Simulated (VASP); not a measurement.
# GaCuSe2: what each functional gives, and what it costs, part 5 of 5

Aim: compute the gap of GaCuSe2 from the cheapest level upwards and hold each value against experiment. The start is a cell from a database of measured crystal structures.

VASP 6.6.1, plane waves and PAW; the level of theory is named at each step.

So far, least gap on mesh and path (eV): step 2 (bands, level LDA) 0.121; step 5 (bands, level r2SCAN) 0.630; step 6 (bands, level TB-mBJ) 1.13; step 7 (bands, level BLYP) 0.243; step 8 (bands, level TPSS) 0.365.

## 10. Bands with HSE06

This step: HSE06; plane waves and PAW (Ga_d, Cu, Se) (VASP 6.6.1).

HSE06 mixes in a quarter of exact exchange at short range, at far higher cost; in semiconductors this cures much of the gap error, while metals seldom gain.

The input, INCAR:

```
SYSTEM = GaCuSe2
PREC = Accurate
ENCUT = 400
EDIFF = 1E-06
NELM = 100
ISMEAR = 0
SIGMA = 0.02
LREAL = .FALSE.
ALGO = Normal
LHFCALC = .TRUE.
AEXX = 0.25
GGA = PE
HFSCREEN = 0.2
LASPH = .TRUE.
NBANDS = 44
PRECFOCK = Fast
LORBIT = 11
LWAVE = .FALSE.
LCHARG = .FALSE.
KPAR = 8
```

The input, POSCAR:

```
GaCuSe2
1.0
   -2.8095500000      2.8095500000      5.5130000000
    2.8095500000     -2.8095500000      5.5130000000
    2.8095500000      2.8095500000     -5.5130000000
Ga Cu Se
2 2 4
Direct
    0.5000000000      0.5000000000      0.0000000000
    0.2500000000      0.7500000000      0.5000000000
    0.0000000000      0.0000000000      0.0000000000
    0.7500000000      0.2500000000      0.5000000000
    0.3750000000      0.3756200000      0.5006200000
    0.6243800000      0.1250000000      0.9993800000
    0.8750000000      0.8743800000      0.4993800000
    0.1256200000      0.6250000000      0.0006200000
```

The input, KPOINTS:

```
Automatic mesh
0
Gamma
4 4 4
0 0 0
```

The input, KPOINTS_OPT:

```
Line mode
6
Line-mode
Reciprocal
  0.00000000   0.00000000   0.00000000 GAMMA
  0.00000000   0.00000000   0.50000000 X

  0.00000000   0.00000000   0.50000000 X
 -0.12985765   0.12985765   0.50000000 Y

 -0.12985765   0.12985765   0.50000000 Y
 -0.31492883   0.31492883   0.31492883 S

 -0.31492883   0.31492883   0.31492883 S
  0.00000000   0.00000000   0.00000000 GAMMA

  0.00000000   0.00000000   0.00000000 GAMMA
  0.50000000   0.50000000  -0.50000000 Z

  0.50000000   0.50000000  -0.50000000 Z
  0.31492883   0.68507117  -0.31492883 S1

  0.31492883   0.68507117  -0.31492883 S1
  0.00000000   0.50000000   0.00000000 N

  0.00000000   0.50000000   0.00000000 N
  0.25000000   0.25000000   0.25000000 P

  0.25000000   0.25000000   0.25000000 P
  0.50000000   0.50000000  -0.12985765 Y1

  0.50000000   0.50000000  -0.12985765 Y1
  0.50000000   0.50000000  -0.50000000 Z

  0.00000000   0.00000000   0.50000000 X
  0.25000000   0.25000000   0.25000000 P
```

The projector-augmented-wave data sets are Ga_d, Cu and Se (PBE family, release 64).

The WAVECAR or CHGCAR of an earlier step is read.

On the command line:

```
$ mpirun -np 8 vasp_std
```

Numbers of over 12 decimals in the logs are rounded to 6 here.

The program printed:

```text
[banner, memory and clock lines left out]
running    8 mpi-ranks, on    1 nodes
[...]
[... a notice as in an earlier step ...]

 LDA part: xc-table for (Slater+PW92), standard interpolation
 found WAVECAR, reading the header
 POSCAR, INCAR and KPOINTS ok, starting setup
[...]
reading WAVECAR
 the WAVECAR file was read successfully
 initial charge from wavefunction
 entering main loop
       N       E                     dE             d eps       ncg     rms          rms(c)
DAV:   1    -0.370092030652E+02   -0.37009E+02   -0.33307E+00  1760   0.461E+01    0.322E+00
DAV:   2    -0.368414025469E+02    0.16780E+00   -0.22493E+00  1472   0.368E+01    0.259E+00
DAV:   3    -0.368794629783E+02   -0.38060E-01   -0.26055E-01  1304   0.306E+00    0.169E+00
DAV:   4    -0.368733841944E+02    0.60788E-02   -0.49953E-02  1412   0.521E+00    0.999E-01
[...]
DAV:   9    -0.368729557353E+02    0.10303E-04   -0.96222E-06  1548   0.522E-02    0.489E-02
DAV:  10    -0.368729524114E+02    0.33239E-05   -0.22918E-06   864   0.128E-02    0.277E-02
DAV:  11    -0.368729514140E+02    0.99734E-06   -0.10878E-06   732   0.826E-03
   1 F= -.36872951E+02 E0= -.36872951E+02  d E =-.572454E-12
 Start KPOINTS_OPT (optional k-point list driver)
k-point batch [1-13\66]
       N       E                     dE             ncg
DAV:   1     0.556535158710E+04   -0.11174E+05     1192
DAV:   2    -0.326201097468E+04   -0.88274E+04     1192
DAV:   3    -0.482994505079E+04   -0.15679E+04     1312
DAV:   4    -0.497322262096E+04   -0.14328E+03     1576
[...]
DAV:   8    -0.497922710082E+04   -0.58248E-04     1640
DAV:   9    -0.497922710212E+04   -0.13002E-05     1016
DAV:  10    -0.497922710229E+04   -0.16890E-06     1000
[...]
k-point batch [27-39\66]
       N       E                     dE             ncg
DAV:   1     0.558005272711E+04   -0.92523E+04     1164
DAV:   2    -0.327154918166E+04   -0.88516E+04     1176
DAV:   3    -0.484337314677E+04   -0.15718E+04     1308
DAV:   4    -0.499274190632E+04   -0.14937E+03     1568
DAV:   5    -0.499910515403E+04   -0.63632E+01     1608
DAV:   6    -0.499928224919E+04   -0.17710E+00     1720
DAV:   7    -0.499928666643E+04   -0.44172E-02     1744
```

The job ended after 81 min (8 MPI ranks of Intel Xeon 6975P-C (Granite Rapids), shared host).

The run was cut off at its time limit.

More ranks or a longer limit would be the way on.

## 11. Bands with HSEsol

This step: HSEsol; plane waves and PAW (Ga_d, Cu, Se) (VASP 6.6.1).

HSEsol is the screened hybrid built on PBEsol.

INCAR: that of step 10 with these lines changed.

```diff
@@ -11,3 +11,3 @@
 AEXX = 0.25
-GGA = PE
+GGA = PS
 HFSCREEN = 0.2
```

POSCAR is that of step 10.

KPOINTS is that of step 10.

KPOINTS_OPT is that of step 10.

On the command line:

```
$ mpirun -np 8 vasp_std
```

The program printed:

```text
[banner, memory and clock lines left out]
running    8 mpi-ranks, on    1 nodes
[...]
[... a notice as in an earlier step ...]

 [... a notice as in an earlier step ...]

 LDA part: xc-table for (Slater+PW92), standard interpolation
 found WAVECAR, reading the header
 POSCAR, INCAR and KPOINTS ok, starting setup
[...]
reading WAVECAR
 the WAVECAR file was read successfully
 initial charge from wavefunction
 entering main loop
       N       E                     dE             d eps       ncg     rms          rms(c)
DAV:   1    -0.392301715839E+02   -0.39230E+02   -0.25171E+00  1848   0.412E+01    0.286E+00
DAV:   2    -0.391232165553E+02    0.10696E+00   -0.17782E+00  1568   0.319E+01    0.218E+00
DAV:   3    -0.391487290904E+02   -0.25513E-01   -0.19051E-01  1304   0.264E+00    0.137E+00
DAV:   4    -0.391447495489E+02    0.39795E-02   -0.40122E-02  1420   0.439E+00    0.772E-01
[...]
DAV:  10    -0.391442115425E+02    0.37903E-05   -0.13299E-06   704   0.135E-02    0.185E-02
DAV:  11    -0.391442101573E+02    0.13852E-05   -0.10037E-06   716   0.959E-03    0.100E-02
DAV:  12    -0.391442096624E+02    0.49486E-06   -0.81670E-07   676   0.135E-02
   1 F= -.39144210E+02 E0= -.39144210E+02  d E =-.263167E-25
 Start KPOINTS_OPT (optional k-point list driver)
k-point batch [1-13\66]
       N       E                     dE             ncg
DAV:   1     0.544842998868E+04   -0.11291E+05     1192
DAV:   2    -0.336226276682E+04   -0.88107E+04     1192
DAV:   3    -0.492988515553E+04   -0.15676E+04     1312
DAV:   4    -0.507387810967E+04   -0.14399E+03     1584
[...]
DAV:   8    -0.507988700153E+04   -0.55088E-04     1600
DAV:   9    -0.507988700282E+04   -0.12877E-05     1024
DAV:  10    -0.507988700299E+04   -0.16643E-06      984
[...]
k-point batch [27-39\66]
       N       E                     dE             ncg
DAV:   1     0.546557101310E+04   -0.93667E+04     1164
DAV:   2    -0.338366697111E+04   -0.88492E+04     1184
DAV:   3    -0.494526502289E+04   -0.15616E+04     1304
DAV:   4    -0.509372308400E+04   -0.14846E+03     1568
DAV:   5    -0.510006094390E+04   -0.63379E+01     1608
DAV:   6    -0.510023809350E+04   -0.17715E+00     1720
DAV:   7    -0.510024279009E+04   -0.46966E-02     1732
DAV:   8    -0.510024288129E+04   -0.91197E-04     1564
```

Elapsed: 81 min, on 8 MPI ranks.

The run was cut off at its time limit.

More ranks or a longer limit would be the way on.

## 12. Bands with B3LYP

This step: B3LYP; plane waves and PAW (Ga_d, Cu, Se) (VASP 6.6.1).

B3LYP, with a fifth of exact exchange, was fitted to molecules.

INCAR: that of step 11 with these lines changed.

```diff
@@ -10,5 +10,7 @@
 LHFCALC = .TRUE.
-AEXX = 0.25
-GGA = PS
-HFSCREEN = 0.2
+AEXX = 0.2
+GGA = B3
+AGGAX = 0.72
+AGGAC = 0.81
+ALDAC = 0.19
 LASPH = .TRUE.
@@ -16,2 +18,3 @@
 PRECFOCK = Fast
+HFRCUT = -1
 LORBIT = 11
```

POSCAR is that of step 11.

KPOINTS is that of step 11.

KPOINTS_OPT is that of step 11.

On the command line:

```
$ mpirun -np 8 vasp_std
```

The program printed:

```text
[banner, memory and clock lines left out]
running    8 mpi-ranks, on    1 nodes
[...]
[... a notice as in an earlier step ...]

 [... a notice as in an earlier step ...]

 LDA part: xc-table for (Slater(with rela. corr.)+VWN3), standard interpolation
 found WAVECAR, reading the header
 POSCAR, INCAR and KPOINTS ok, starting setup
[...]
HFRCUT set to (new)   13.854929
 reading WAVECAR
 the WAVECAR file was read successfully
 initial charge from wavefunction
 entering main loop
       N       E                     dE             d eps       ncg     rms          rms(c)
DAV:   1    -0.342205246074E+02   -0.34221E+02   -0.25591E+00  1792   0.359E+01    0.264E+00
DAV:   2    -0.340928274320E+02    0.12770E+00   -0.14408E+00  1540   0.308E+01    0.152E+00
DAV:   3    -0.341171690190E+02   -0.24342E-01   -0.18885E-01  1332   0.233E+00    0.104E+00
DAV:   4    -0.341119949404E+02    0.51741E-02   -0.32246E-02  1448   0.442E+00    0.657E-01
[...]
DAV:   8    -0.341120166639E+02    0.10131E-04   -0.52445E-05  1616   0.634E-02    0.791E-02
DAV:   9    -0.341120133481E+02    0.33158E-05   -0.60621E-06  1532   0.456E-02    0.456E-02
DAV:  10    -0.341120124517E+02    0.89642E-06   -0.33760E-06  1012   0.102E-02
   1 F= -.34112012E+02 E0= -.34112012E+02  d E =-.196205E-27
 Start KPOINTS_OPT (optional k-point list driver)
k-point batch [1-13\66]
       N       E                     dE             ncg
DAV:   1     0.566303115949E+04   -0.11077E+05     1204
DAV:   2    -0.309330147502E+04   -0.87563E+04     1184
DAV:   3    -0.465189097034E+04   -0.15586E+04     1304
DAV:   4    -0.478704072556E+04   -0.13515E+03     1544
DAV:   5    -0.479240166660E+04   -0.53609E+01     1696
DAV:   6    -0.479255819948E+04   -0.15653E+00     1784
DAV:   7    -0.479256132439E+04   -0.31249E-02     1824
DAV:   8    -0.479256137617E+04   -0.51786E-04     1704
DAV:   9    -0.479256137710E+04   -0.93247E-06     1016
k-point batch [14-26\66]
       N       E                     dE             ncg
DAV:   1     0.569122531046E+04   -0.61637E+04     1172
```

Wall time 46 min (8 MPI ranks).

The run was cut off at its time limit.

More ranks or a longer limit would be the way on.

## 13. The ladder as a table

This step: ladder of functionals on one cell; plane waves and PAW (VASP 6.6.1).

This step runs nothing: it gathers the runs above.

A gap of 0 means none; cost is the wall time of each run, as given at its step, times its ranks, without the set-up around it. Results by level, by row:

| level | gap (eV) | least direct gap (eV) | pressure (GPa) | cost (core minutes) |
| --- | --- | --- | --- | --- |
| LDA | 0.121 | 0.121 | -2.92 | 9.47 |
| PBEsol | 0.178 | 0.178 | -0.77 | 10.1 |
| PBE | 0.25 | 0.25 | 2.8 | 10.1 |
| r2SCAN | 0.63 | 0.63 | 0.13 | 31.1 |
| TB-mBJ | 1.128 | 1.128 | - | 19.3 |
| BLYP | 0.243 | 0.243 | 6.94 | 12.1 |
| TPSS | 0.365 | 0.365 | 1.35 | 30.8 |

## 14. Summary of results

```
gap, LDA    : 0.121 eV
gap, PBEsol : 0.178 eV
gap, PBE    : 0.250 eV
gap, r2SCAN : 0.630 eV
gap, TB-mBJ : 1.13 eV
gap, BLYP   : 0.243 eV
gap, TPSS   : 0.365 eV
```

**Reading.** For GaCuSe2 the functional decides between a gap of 0.121 eV (LDA) and 1.13 eV (TB-mBJ), while across these levels the cost spans a factor of 3.3. No level that was run brings the gap within 0.15 eV of experiment (a bound picked here). The measured gap holds spin-orbit coupling, which only the runs so named include; it raises a p-like valence top, so a match without it is partly luck. All levels use one geometry and one mesh, kept coarse to afford the hybrids, so no gap here is fully converged. Costs come from a shared host. Not obtained: HSE06, because the run hit its time limit. Not obtained: HSEsol, because the run hit its time limit. Not obtained: B3LYP, because the run hit its time limit. Spin-orbit coupling is left out; it would split some degenerate bands. These are single-particle gaps of a static lattice, without excitons or temperature.

Calculation against experiment:

| quantity | measured | LDA | PBEsol | PBE | r2SCAN | TB-mBJ | BLYP | TPSS |
| --- | --- | --- | --- | --- | --- | --- | --- | --- |
| band gap (least gap) (eV) | 1.7 | 0.12 (-1.58 eV) | 0.18 (-1.52 eV) | 0.25 (-1.45 eV) | 0.63 (-1.07 eV) | 1.13 (-0.57 eV) | 0.24 (-1.46 eV) | 0.37 (-1.33 eV) |

Measured values from pmc:6251020 (2018).

How well it matches: For the band gap, of the levels listed nearest comes TB-mBJ (-0.57 eV, a clear miss) and farthest LDA (-1.58 eV, a clear miss). Zero-point and thermal motion shift the measured gap. No cell relaxation is part of this session.

[Lines on the potential files, build, host, timing and source positions are cut from VASP's logs without a mark.]

[Logs are printed without paths, hosts, clocks, repeated set-up lines and the standing remarks that a program may print on its own settings, such as how far it seeks lower states.]

[Hosts, paths, dates, database ids (printed as entryN), source tags and the programs' standing remarks are cut or masked in the printed files.]

[A measured line is paired with the nearest computed mode of its activity, which favours agreement.]

[In band tables of VASP the shares of atoms and orbitals are scaled to a sum of 1 inside the atoms' spheres.]
